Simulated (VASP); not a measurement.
# HfIr3 (Pm-3m) in VASP: further runs

The runs below take HfIr3 through single point, with r2SCAN.

Program: VASP 6.6.1. These are calculated values, not measurements. Logs are shortened: lines on timing, memory, paths and dates and some standing lists are left out, and cuts for length are marked.

## (1) The cell of the first run

It takes space group Pm-3m (No. 221, cubic). The conventional cell has a = 3.873 Å, b = 3.873 Å, c = 3.873 Å, α = 90.00°, β = 90.00°, γ = 90.00°. Within 3.6 Å of Hf (site symmetry m-3m) lie 12 Ir at 2.74 Å. Ir (site symmetry 4/mmm) has 4 Hf at 2.74 Å and 8 Ir at 2.74 Å within 3.6 Å.

## (2) Single point, r2SCAN

File POSCAR:

```
HfIr3
1.0
    3.8729394415      0.0000000000      0.0000000000
    0.0000000000      3.8729394415      0.0000000000
    0.0000000000      0.0000000000      3.8729394415
Hf Ir
1 3
Direct
    0.0000000000      0.0000000000      0.0000000000
    0.0000000000      0.5000000000      0.5000000000
    0.5000000000      0.0000000000      0.5000000000
    0.5000000000      0.5000000000      0.0000000000
```

File INCAR.step1:

```
PREC = Accurate
ENCUT = 520
ISMEAR = 1
SIGMA = 0.15
LREAL = False
LASPH = True
NELM = 60
NBANDS = 26
GGA = PE
ALGO = Normal
EDIFF = 1E-4
LWAVE = True
LCHARG = False
```

File INCAR.step2:

```
PREC = Accurate
ENCUT = 520
EDIFF = 1E-7
ISMEAR = 1
SIGMA = 0.15
LREAL = False
LASPH = True
NELM = 60
ALGO = Normal
ISIF = 2
LWAVE = False
LCHARG = True
METAGGA = R2SCAN
LMIXTAU = True
LELF = True
LVHAR = True
NBANDS = 26
ISTART = 1
```

File KPOINTS:

```
regular mesh
0
Gamma
  6 6 6
```

Potentials or basis: VASP PAW PBE potentials, release 64 (Hf_pv, Ir).

Launch:

```
$ cat potpaw_PBE.64/Hf_pv/POTCAR potpaw_PBE.64/Ir/POTCAR > POTCAR
$ cp INCAR.step1 INCAR
$ mpirun -np 1 vasp_std > vasp.out
$ cp INCAR.step2 INCAR
$ mpirun -np 1 vasp_std > vasp.out
```

OUTCAR:

```text
PREC = Accurate
   ENCUT = 520
   EDIFF = 1E-7
   ISMEAR = 1
   LREAL = False
   LASPH = True
   NELM = 60
   ISIF = 2
   METAGGA = R2SCAN
   ISTART = 1

 ion  position               nearest neighbor table
   1  0.000  0.000  0.000-   2 2.74   3 2.74   4 2.74   2 2.74   3 2.74   2 2.74   4 2.74   2 2.74
                             3 2.74   4 2.74   3 2.74   4 2.74
   2  0.000  0.500  0.500-   1 2.74   3 2.74   4 2.74   1 2.74   4 2.74   1 2.74   3 2.74   1 2.74
                             3 2.74   4 2.74   4 2.74   3 2.74
   3  0.500  0.000  0.500-   1 2.74   2 2.74   4 2.74   1 2.74   4 2.74   2 2.74   4 2.74   4 2.74
                             1 2.74   2 2.74   1 2.74   2 2.74
   4  0.500  0.500  0.000-   1 2.74   2 2.74   3 2.74   2 2.74   3 2.74   1 2.74   3 2.74   3 2.74
                             1 2.74   2 2.74   2 2.74   1 2.74

  LATTYP: Found a simple cubic cell.
 ALAT       =     3.8729394415

  Lattice vectors:

 A1 = (   3.8729394415,   0.0000000000,   0.0000000000)
 A2 = (   0.0000000000,   3.8729394415,   0.0000000000)
 A3 = (   0.0000000000,   0.0000000000,   3.8729394415)

Analysis of symmetry for initial positions (statically):
=====================================================================
 Subroutine PRICEL returns:
 Original cell was already a primitive cell.

 Routine SETGRP: Setting up the symmetry group for a
 simple cubic supercell.

 Subroutine GETGRP returns: Found 48 space group operations
 (whereof 48 operations were pure point group operations)
 out of a pool of 48 trial point group operations.

The static configuration has the point symmetry O_h .

Analysis of symmetry for dynamics (positions and initial velocities):
=====================================================================
 Subroutine PRICEL returns:
 Original cell was already a primitive cell.

 Routine SETGRP: Setting up the symmetry group for a
 simple cubic supercell.

 Subroutine GETGRP returns: Found 48 space group operations
 (whereof 48 operations were pure point group operations)
 out of a pool of 48 trial point group operations.

The dynamic configuration has the point symmetry O_h .

 Subroutine INISYM returns: Found 48 space group operations
 (whereof 48 operations are pure point group operations),
 and found     1 'primitive' translations
[... 89 lines left out ...]
   LNONCOLLINEAR =      F non collinear calculations
   LSORBIT =      F    spin-orbit coupling
   LASPH  =      T    aspherical Exc in radial PAW
   ENCUT  =  520.0 eV  38.22 Ry    6.18 a.u.   7.20  7.20  7.20*2*pi/ulx,y,z
   NELM   =     60;   NELMIN=  2; NELMDL=  0     # of ELM steps
   EDIFF  = 0.1E-06   stopping-criterion for ELM
   LREAL  =      F    real-space projection
   EDIFFG = 0.1E-05   stopping-criterion for IOM
   NSW    =      0    number of steps for IOM
   IBRION =     -1    ionic relax: 0-MD 1-quasi-New 2-CG
   NFREE  =      0    steps in history (QN), initial steepest desc. (CG)
   ISIF   =      2    stress and relaxation
   ISYM   =      2    0-nonsym 1-usesym 2-fastsym
   POTIM  = 0.5000    time-step for ionic-motion
   TEBEG  =    0.0;   TEEND  =   0.0 temperature during run
   PSTRESS=    0.0 pullay stress
   NELECT =      37.0000    total number of electrons
   NUPDOWN=      -1.0000    fix difference up-down
   EMIN   =  10.00;   EMAX   =-10.00  energy-range for DOS
   EFERMI =   0.00;   METHOD = LEGACY
   ISMEAR =     1;   SIGMA  =   0.15  broadening in eV -4-tet -1-fermi 0-gaus
   EFERMI_NEDOS =   21; number of points for ismear=-14 and -15
   IALGO  =     38    algorithm
   IMIX   =      4    mixing-type and parameters
     AMIX     =   0.40;   BMIX     =  1.00
     AMIX_MAG =   1.60;   BMIX_MAG =  1.00
  volume/ion in A,a.u.               =      14.52        98.01
  Fermi-wavevector in a.u.,A,eV,Ry     =   1.408536  2.661748 26.993611  1.983974
  Thomas-Fermi vector in A             =   2.530684
   LORBIT       =      0    0 simple, 1 ext, 2 COOP (PROOUT), +10 PAW based schemes
   METAGGA = R2SCAN    functional components
   LHFCALC =     F    Hartree Fock is set to
   AEXX    =    0.0000 exact exchange contribution
   IVDW    =     0    specifies the selected vdW correction
   LEPSILON=     F    determine dielectric tensor
   LRPA    =     F    only Hartree local field effects (RPA)
 non-spin polarized calculation
 Methfessel and Paxton  Order N= 1 SIGMA  =   0.15
  energy-cutoff  :      520.00
  volume of cell :       58.09
 maximum number of plane-waves:      1596
 NGX is ok and might be reduce to    30
   NGX = 15   NGY = 15   NGZ = 15

 number of electron      36.9999997 magnetization

 Free energy of the ion-electron system (eV)
  ---------------------------------------------------
  ext. energy  EPLUGINS =         0.00000000
  ---------------------------------------------------
  free energy    TOTEN  =      -205.63996031 eV

  energy without entropy =     -205.63544135  energy(sigma->0) =     -205.63845399

 E-fermi :   8.7816     XC(G=0): -14.9789

 val. band max:        8.7410825187   @ k =   0.3333   0.1667   0.0000
 cond. band min:       8.7892558885   @ k =   0.1667   0.1667   0.1667
 fundamental gap:      0.0481733697
 Fermi energy:         8.7816209923

 k-point     1 :       0.0000    0.0000    0.0000
  band No.  band energies     occupation
      1     -22.1272      2.00000
      2     -22.1272      2.00000
      3     -22.1272      2.00000
      4      -1.4256      2.00000
      5       1.7842      2.00000
      6       1.8267      2.00000
[... 569 lines left out ...]
     25      13.2622      0.00000
     26      15.1441      0.00000

------------------------ aborting loop because EDIFF is reached ----------------------------------------

  FORCE on cell =-STRESS in cart. coord.  units (eV):
  Direction    XX          YY          ZZ          XY          YZ          ZX
  --------------------------------------------------------------------------------------
  -------------------------------------------------------------------------------------
  Total        6.6540554      6.6540554      6.6540554     -0.0000000     -0.0000000      0.0000000
  in kB      183.5163981    183.5163981    183.5163981     -0.0000000     -0.0000000      0.0000000
  external PRESSURE =     183.5163981 kB  Pullay stress =       0.0000000 kB

 VOLUME and BASIS-vectors are now :
 -----------------------------------------------------------------------------
  energy-cutoff  :      520.00
  volume of cell :       58.09
      direct lattice vectors                 reciprocal lattice vectors
     3.872939441  0.000000000  0.000000000     0.258201817  0.000000000  0.000000000
     0.000000000  3.872939441  0.000000000     0.000000000  0.258201817  0.000000000
     0.000000000  0.000000000  3.872939441     0.000000000  0.000000000  0.258201817

 POSITION                                       TOTAL-FORCE (eV/Angst)
 -----------------------------------------------------------------------------------
      0.00000      0.00000      0.00000         0.000000      0.000000      0.000000
      0.00000      1.93647      1.93647         0.000000      0.000000      0.000000
      1.93647      0.00000      1.93647         0.000000      0.000000      0.000000
      1.93647      1.93647      0.00000         0.000000      0.000000      0.000000
 -----------------------------------------------------------------------------------
    total drift:                                0.000000      0.000000     -0.000000

  FREE ENERGIE OF THE ION-ELECTRON SYSTEM (eV)
  ---------------------------------------------------
  free  energy   TOTEN  =      -205.6399603076 eV

  energy  without entropy=     -205.6354413482  energy(sigma->0) =     -205.63845399
```

OSZICAR.step1:

```text
N       E                     dE             d eps       ncg     rms          rms(c)
DAV:   1     0.335370057753E+03    0.33537E+03   -0.17146E+04  1040   0.140E+03
DAV:   2    -0.198743981202E+02   -0.35524E+03   -0.33908E+03  1040   0.431E+02
DAV:   3    -0.409077020379E+02   -0.21033E+02   -0.19915E+02  1308   0.994E+01
DAV:   4    -0.415169818310E+02   -0.60928E+00   -0.60547E+00  1240   0.173E+01
DAV:   5    -0.415323121246E+02   -0.15330E-01   -0.15322E-01  1296   0.243E+00    0.791E+01
DAV:   6    -0.398200022616E+02    0.17123E+01   -0.46058E+00  1402   0.188E+01    0.371E+01
DAV:   7    -0.394602560623E+02    0.35975E+00   -0.94345E-01  1210   0.559E+00    0.145E+01
DAV:   8    -0.394212645705E+02    0.38991E-01   -0.29978E-01  1278   0.513E+00    0.243E+00
DAV:   9    -0.394138226747E+02    0.74419E-02   -0.34062E-02  1168   0.178E+00    0.864E-01
DAV:  10    -0.394132847395E+02    0.53794E-03   -0.26779E-03  1308   0.292E-01    0.258E-01
DAV:  11    -0.394132533090E+02    0.31431E-04   -0.18397E-04   820   0.109E-01
   1 F= -.39413253E+02 E0= -.39413727E+02  d E =0.142167E-02
```

Wall time 1.9 min (1 thread of AMD EPYC 7R13 (Zen 3), shared host); peak memory 0.16 GiB.

Results:

```
Free energy            : -205.6400 eV
Pressure               : 18.4 GPa
Band gap on the k mesh : zero (an odd number of electrons rules out a gap without spin polarisation)
```

Caveat: the cell stands under pressure; the PAW data sets were made with another functional, which shifts forces and pressure a little; spin-orbit coupling is left out, which moves the levels of the heavy elements.

## (3) Single point, r2SCAN

This run uses another cell than the first one, of 15.13 Å³/atom.

File POSCAR:

```
HfIr3
1.0
    3.9260000000      0.0000000000      0.0000000000
    0.0000000000      3.9260000000      0.0000000000
    0.0000000000      0.0000000000      3.9260000000
Hf Ir
1 3
Direct
    0.0000000000      0.0000000000      0.0000000000
    0.0000000000      0.5000000000      0.5000000000
    0.5000000000      0.0000000000      0.5000000000
    0.5000000000      0.5000000000      0.0000000000
```

File INCAR.step1:

```
SYSTEM = HfIr3
  PREC = Accurate
  ENCUT = 520
  ISMEAR = 1
  SIGMA = 0.15
  LREAL = .False.
  LASPH = .True.
  NELM = 100
  NBANDS = 26
  GGA = PE
  ALGO = Normal
  EDIFF = 1E-4
  LWAVE = .True.
  LCHARG = .False.
```

File INCAR.step2:

```
SYSTEM = HfIr3
  PREC = Accurate
  ENCUT = 520
  EDIFF = 1E-6
  ISMEAR = 1
  SIGMA = 0.15
  LREAL = .False.
  LASPH = .True.
  NELM = 100
  ALGO = Normal
  ISIF = 2
  LWAVE = .False.
  LCHARG = .False.
  METAGGA = R2SCAN
  LMIXTAU = .True.
  NBANDS = 26
  ISTART = 1
```

File KPOINTS:

```
regular mesh
0
Gamma
  6 6 6
  0 0 0
```

Potentials or basis: VASP PAW PBE potentials, release 64 (Hf_pv, Ir).

Launch:

```
$ cat potpaw_PBE.64/Hf_pv/POTCAR potpaw_PBE.64/Ir/POTCAR > POTCAR
$ cp INCAR.step1 INCAR
$ mpirun -np 1 vasp_std > vasp.out
$ cp INCAR.step2 INCAR
$ mpirun -np 1 vasp_std > vasp.out
```

It took 1.8 min on 1 thread of AMD EPYC 7R13 (Zen 3), shared host; peak memory 0.16 GiB.

It converged, with:

- Free energy: -205.8044 eV
- Pressure: 3.9 GPa
- Band gap on the k mesh: zero (an odd number of electrons rules out a gap without spin polarisation)

Levels at points of the mesh, in eV from the Fermi level:
| k point | band 17 | band 18 | band 19 | band 20 | band 21 | band 22 |
| --- | --- | --- | --- | --- | --- | --- |
| (0.00, 0.00, 0.00) | 2.12 | 2.12 | 2.12 | 3.06 | 3.06 | 3.06 |
| (0.50, 0.00, 0.00) | -1.09 | -1.09 | 0.37 | 2.12 | 2.25 | 2.25 |
| (0.50, 0.50, 0.00) | -1.67 | -1.58 | -0.79 | -0.55 | 3.21 | 3.21 |
| (0.50, 0.50, 0.50) | 0.85 | 0.85 | 0.85 | 1.55 | 1.55 | 1.55 |

Caveat: the cell stands under pressure; the PAW data sets were made with another functional, which shifts forces and pressure a little; spin-orbit coupling is left out, which moves the levels of the heavy elements.

## (4) Single point, r2SCAN

This run uses another cell than the first one, of 15.73 Å³/atom.

File POSCAR:

```
HfIr3
1.0
    3.9776638194      0.0000000000      0.0000000000
    0.0000000000      3.9776638194      0.0000000000
    0.0000000000      0.0000000000      3.9776638194
Hf Ir
1 3
Direct
    0.0000000000      0.0000000000      0.0000000000
    0.0000000000      0.5000000000      0.5000000000
    0.5000000000      0.0000000000      0.5000000000
    0.5000000000      0.5000000000      0.0000000000
```

File INCAR.step1:

```
SYSTEM = HfIr3
ALGO = Normal ; EDIFF = 1E-4
ENCUT = 520 ; GGA = PE
ISMEAR = 1 ; LASPH = .TRUE.
LCHARG = .FALSE. ; LREAL = .FALSE.
LWAVE = .TRUE. ; NBANDS = 26
NELM = 60 ; PREC = Accurate
SIGMA = 0.15
```

File INCAR.step2:

```
SYSTEM = HfIr3
ALGO = Normal ; EDIFF = 1E-6
ENCUT = 520 ; ISIF = 2
ISMEAR = 1 ; ISTART = 1
LASPH = .TRUE. ; LCHARG = .TRUE.
LELF = .TRUE. ; LMIXTAU = .TRUE.
LREAL = .FALSE. ; LVHAR = .TRUE.
LWAVE = .FALSE. ; METAGGA = R2SCAN
NBANDS = 26 ; NELM = 60
PREC = Accurate ; SIGMA = 0.15
```

File KPOINTS:

```
k-points
0
G
  6 6 6
  0 0 0
```

Launch:

```
$ cat potpaw_PBE.64/Hf_pv/POTCAR potpaw_PBE.64/Ir/POTCAR > POTCAR
$ cp INCAR.step1 INCAR
$ mpirun -np 1 vasp_std > vasp.out
$ cp INCAR.step2 INCAR
$ mpirun -np 1 vasp_std > vasp.out
```

Wall time 1.8 min (1 thread of AMD EPYC 7R13 (Zen 3), shared host); peak memory 0.16 GiB.

The run converged. Its results:

* Free energy: -205.7738 eV
* Pressure: -7.6 GPa
* Band gap on the k mesh: zero (an odd number of electrons rules out a gap without spin polarisation)

Levels at points of the mesh, in eV from the Fermi level:
```csv
k point,band 15,band 16,band 17,band 18,band 19,band 20,band 21,band 22,band 23,band 24
"(0.00, 0.00, 0.00)",-0.01,1.37,1.98,1.98,1.98,2.94,2.94,2.94,4.91,4.91
"(0.50, 0.00, 0.00)",-1.63,-1.13,-1.03,-1.03,0.34,1.99,2.21,2.21,3.50,3.89
"(0.50, 0.50, 0.00)",-1.61,-1.58,-1.58,-1.47,-0.76,-0.51,3.13,3.13,3.36,3.36
"(0.50, 0.50, 0.50)",-1.61,0.05,0.78,0.78,0.78,1.45,1.45,1.45,4.02,4.02
```

Caveat: the cell stands under tension; the PAW data sets were made with another functional, which shifts forces and pressure a little; spin-orbit coupling is left out, which moves the levels of the heavy elements.

## (5) Single point, r2SCAN

This run uses another cell than the first one, of 16.34 Å³/atom.

File POSCAR:

```
HfIr3
1.0
    4.0280193400      0.0000000000      0.0000000000
    0.0000000000      4.0280193400      0.0000000000
    0.0000000000      0.0000000000      4.0280193400
Hf Ir
1 3
Direct
    0.0000000000      0.0000000000      0.0000000000
    0.0000000000      0.5000000000      0.5000000000
    0.5000000000      0.0000000000      0.5000000000
    0.5000000000      0.5000000000      0.0000000000
```

File INCAR.step1:

```
PREC     = Accurate       # precision mode
ENCUT    = 520            # plane-wave cutoff, eV
ISMEAR   = 1              # smearing method
SIGMA    = 0.15           # smearing width, eV
LREAL    = False          # projectors in reciprocal space
LASPH    = True           # aspherical terms in the spheres
NELM     = 60             # most SCF steps
NBANDS   = 26             # bands
GGA      = PE             # functional
ALGO     = Normal         # electronic algorithm
EDIFF    = 1E-4           # SCF threshold, eV
LWAVE    = True           # write WAVECAR
LCHARG   = False          # write CHGCAR
```

File INCAR.step2:

```
PREC     = Accurate       # precision mode
ENCUT    = 520            # plane-wave cutoff, eV
EDIFF    = 1E-6           # SCF threshold, eV
ISMEAR   = 1              # smearing method
SIGMA    = 0.15           # smearing width, eV
LREAL    = False          # projectors in reciprocal space
LASPH    = True           # aspherical terms in the spheres
NELM     = 60             # most SCF steps
ALGO     = Normal         # electronic algorithm
ISIF     = 2              # what is computed and relaxed
LWAVE    = False          # write WAVECAR
LCHARG   = False          # write CHGCAR
METAGGA  = R2SCAN         # meta-GGA
LMIXTAU  = True         
NBANDS   = 26             # bands
ISTART   = 1
```

File KPOINTS:

```
Automatic mesh
0
Gamma
  6 6 6
```

Launch:

```
$ cat potpaw_PBE.64/Hf_pv/POTCAR potpaw_PBE.64/Ir/POTCAR > POTCAR
$ cp INCAR.step1 INCAR
$ mpirun -np 1 vasp_std > vasp.out
$ cp INCAR.step2 INCAR
$ mpirun -np 1 vasp_std > vasp.out
```

Run time: 1.7 min. Hardware: 1 thread of AMD EPYC 7R13 (Zen 3), shared host; peak memory 0.16 GiB.

Results (log left out):

```yaml
Free_energy: -205.5878 eV
Pressure: -16.8 GPa
Band_gap_on_the_k_mesh: zero (an odd number of electrons rules out a gap without spin polarisation)
```

Levels at points of the mesh, in eV from the Fermi level:
```
           k point  band 16  band 17  band 18  band 19  band 20  band 21  band 22  band 23
(0.00, 0.00, 0.00)     1.28     1.86     1.86     1.86     2.83     2.83     2.83     4.69
(0.50, 0.00, 0.00)    -1.07    -0.99    -0.99     0.30     1.86     2.16     2.16     3.42
(0.50, 0.50, 0.00)    -1.49    -1.49    -1.36    -0.72    -0.48     3.04     3.04     3.16
(0.50, 0.50, 0.50)     0.13     0.73     0.73     0.73     1.36     1.36     1.36     3.81
```

Caveat: the cell stands under tension; the PAW data sets were made with another functional, which shifts forces and pressure a little; spin-orbit coupling is left out, which moves the levels of the heavy elements.

## (6) Single point, r2SCAN

This run uses another cell than the first one, of 16.94 Å³/atom.

File POSCAR:

```
HfIr3
1.0
    4.0771463688      0.0000000000      0.0000000000
    0.0000000000      4.0771463688      0.0000000000
    0.0000000000      0.0000000000      4.0771463688
Hf Ir
1 3
Direct
    0.0000000000      0.0000000000      0.0000000000
    0.0000000000      0.5000000000      0.5000000000
    0.5000000000      0.0000000000      0.5000000000
    0.5000000000      0.5000000000      0.0000000000
```

File INCAR.step1:

```
PREC = Accurate ; ENCUT = 520
ISMEAR = 1 ; SIGMA = 0.15
LREAL = F ; LASPH = T
NELM = 100 ; NBANDS = 26
GGA = PE ; ALGO = Normal
EDIFF = 1E-4 ; LWAVE = T
LCHARG = F
```

File INCAR.step2:

```
PREC = Accurate ; ENCUT = 520
EDIFF = 1E-6 ; ISMEAR = 1
SIGMA = 0.15 ; LREAL = F
LASPH = T ; NELM = 100
ALGO = Normal ; ISIF = 2
LWAVE = F ; LCHARG = F
METAGGA = R2SCAN ; LMIXTAU = T
NBANDS = 26 ; ISTART = 1
```

File KPOINTS:

```
regular mesh
0
Gamma
  6 6 6
```

Potentials or basis: VASP PAW PBE potentials, release 64 (Hf_pv, Ir).

Launch:

```
$ cat potpaw_PBE.64/Hf_pv/POTCAR potpaw_PBE.64/Ir/POTCAR > POTCAR
$ cp INCAR.step1 INCAR
$ mpirun -np 1 vasp_std > vasp.out
$ cp INCAR.step2 INCAR
$ mpirun -np 1 vasp_std > vasp.out
```

It took 1.8 min on 1 thread of AMD EPYC 7R13 (Zen 3), shared host; peak memory 0.16 GiB.

The run converged. Its results:

```yaml
Free_energy: -205.2782 eV
Pressure: -24.0 GPa
Band_gap_on_the_k_mesh: zero (an odd number of electrons rules out a gap without spin polarisation)
```

Levels at points of the mesh, in eV from the Fermi level:
```tsv
k point	band 16	band 17	band 18	band 19	band 20	band 21	band 22	band 23
(0.00, 0.00, 0.00)	1.20	1.74	1.74	1.74	2.75	2.75	2.75	4.48
(0.50, 0.00, 0.00)	-1.01	-0.94	-0.94	0.27	1.75	2.11	2.11	3.34
(0.50, 0.50, 0.00)	-1.41	-1.41	-1.26	-0.69	-0.45	2.96	2.96	2.98
(0.50, 0.50, 0.50)	0.20	0.69	0.69	0.69	1.27	1.27	1.27	3.62
```

Caveat: the cell stands under tension; the PAW data sets were made with another functional, which shifts forces and pressure a little; spin-orbit coupling is left out, which moves the levels of the heavy elements.

## (7) Summary

| cell | gap on the mesh (eV) | pressure (GPa) |
| --- | --- | --- |
| a = 3.873 Å, 4 atoms | none | 18.4 |
| a = 3.926 Å, 4 atoms | none | 3.9 |
| a = 3.978 Å, 4 atoms | none | -7.6 |
| a = 4.028 Å, 4 atoms | none | -16.8 |
| a = 4.077 Å, 4 atoms | none | -24.0 |

Alike in all rows: task single point; level r2SCAN; potentials or basis VASP PAW PBE potentials, release 64 (Hf_pv, Ir); no spin polarisation; k mesh 6 × 6 × 6; cutoff (eV) 520; smearing methfessel-paxton 0.15 eV.

Caveats: the PAW data sets were made with another functional, which shifts forces and pressure a little; spin-orbit coupling is left out, which moves the levels of the heavy elements; the cell stands under tension (at least some runs); the cell stands under pressure (at least some runs).

Total energies depend on the potentials used, so only differences within one code and one set of settings carry meaning.

The gap in the log of VASP goes by the Fermi energy; the results here count the filled bands.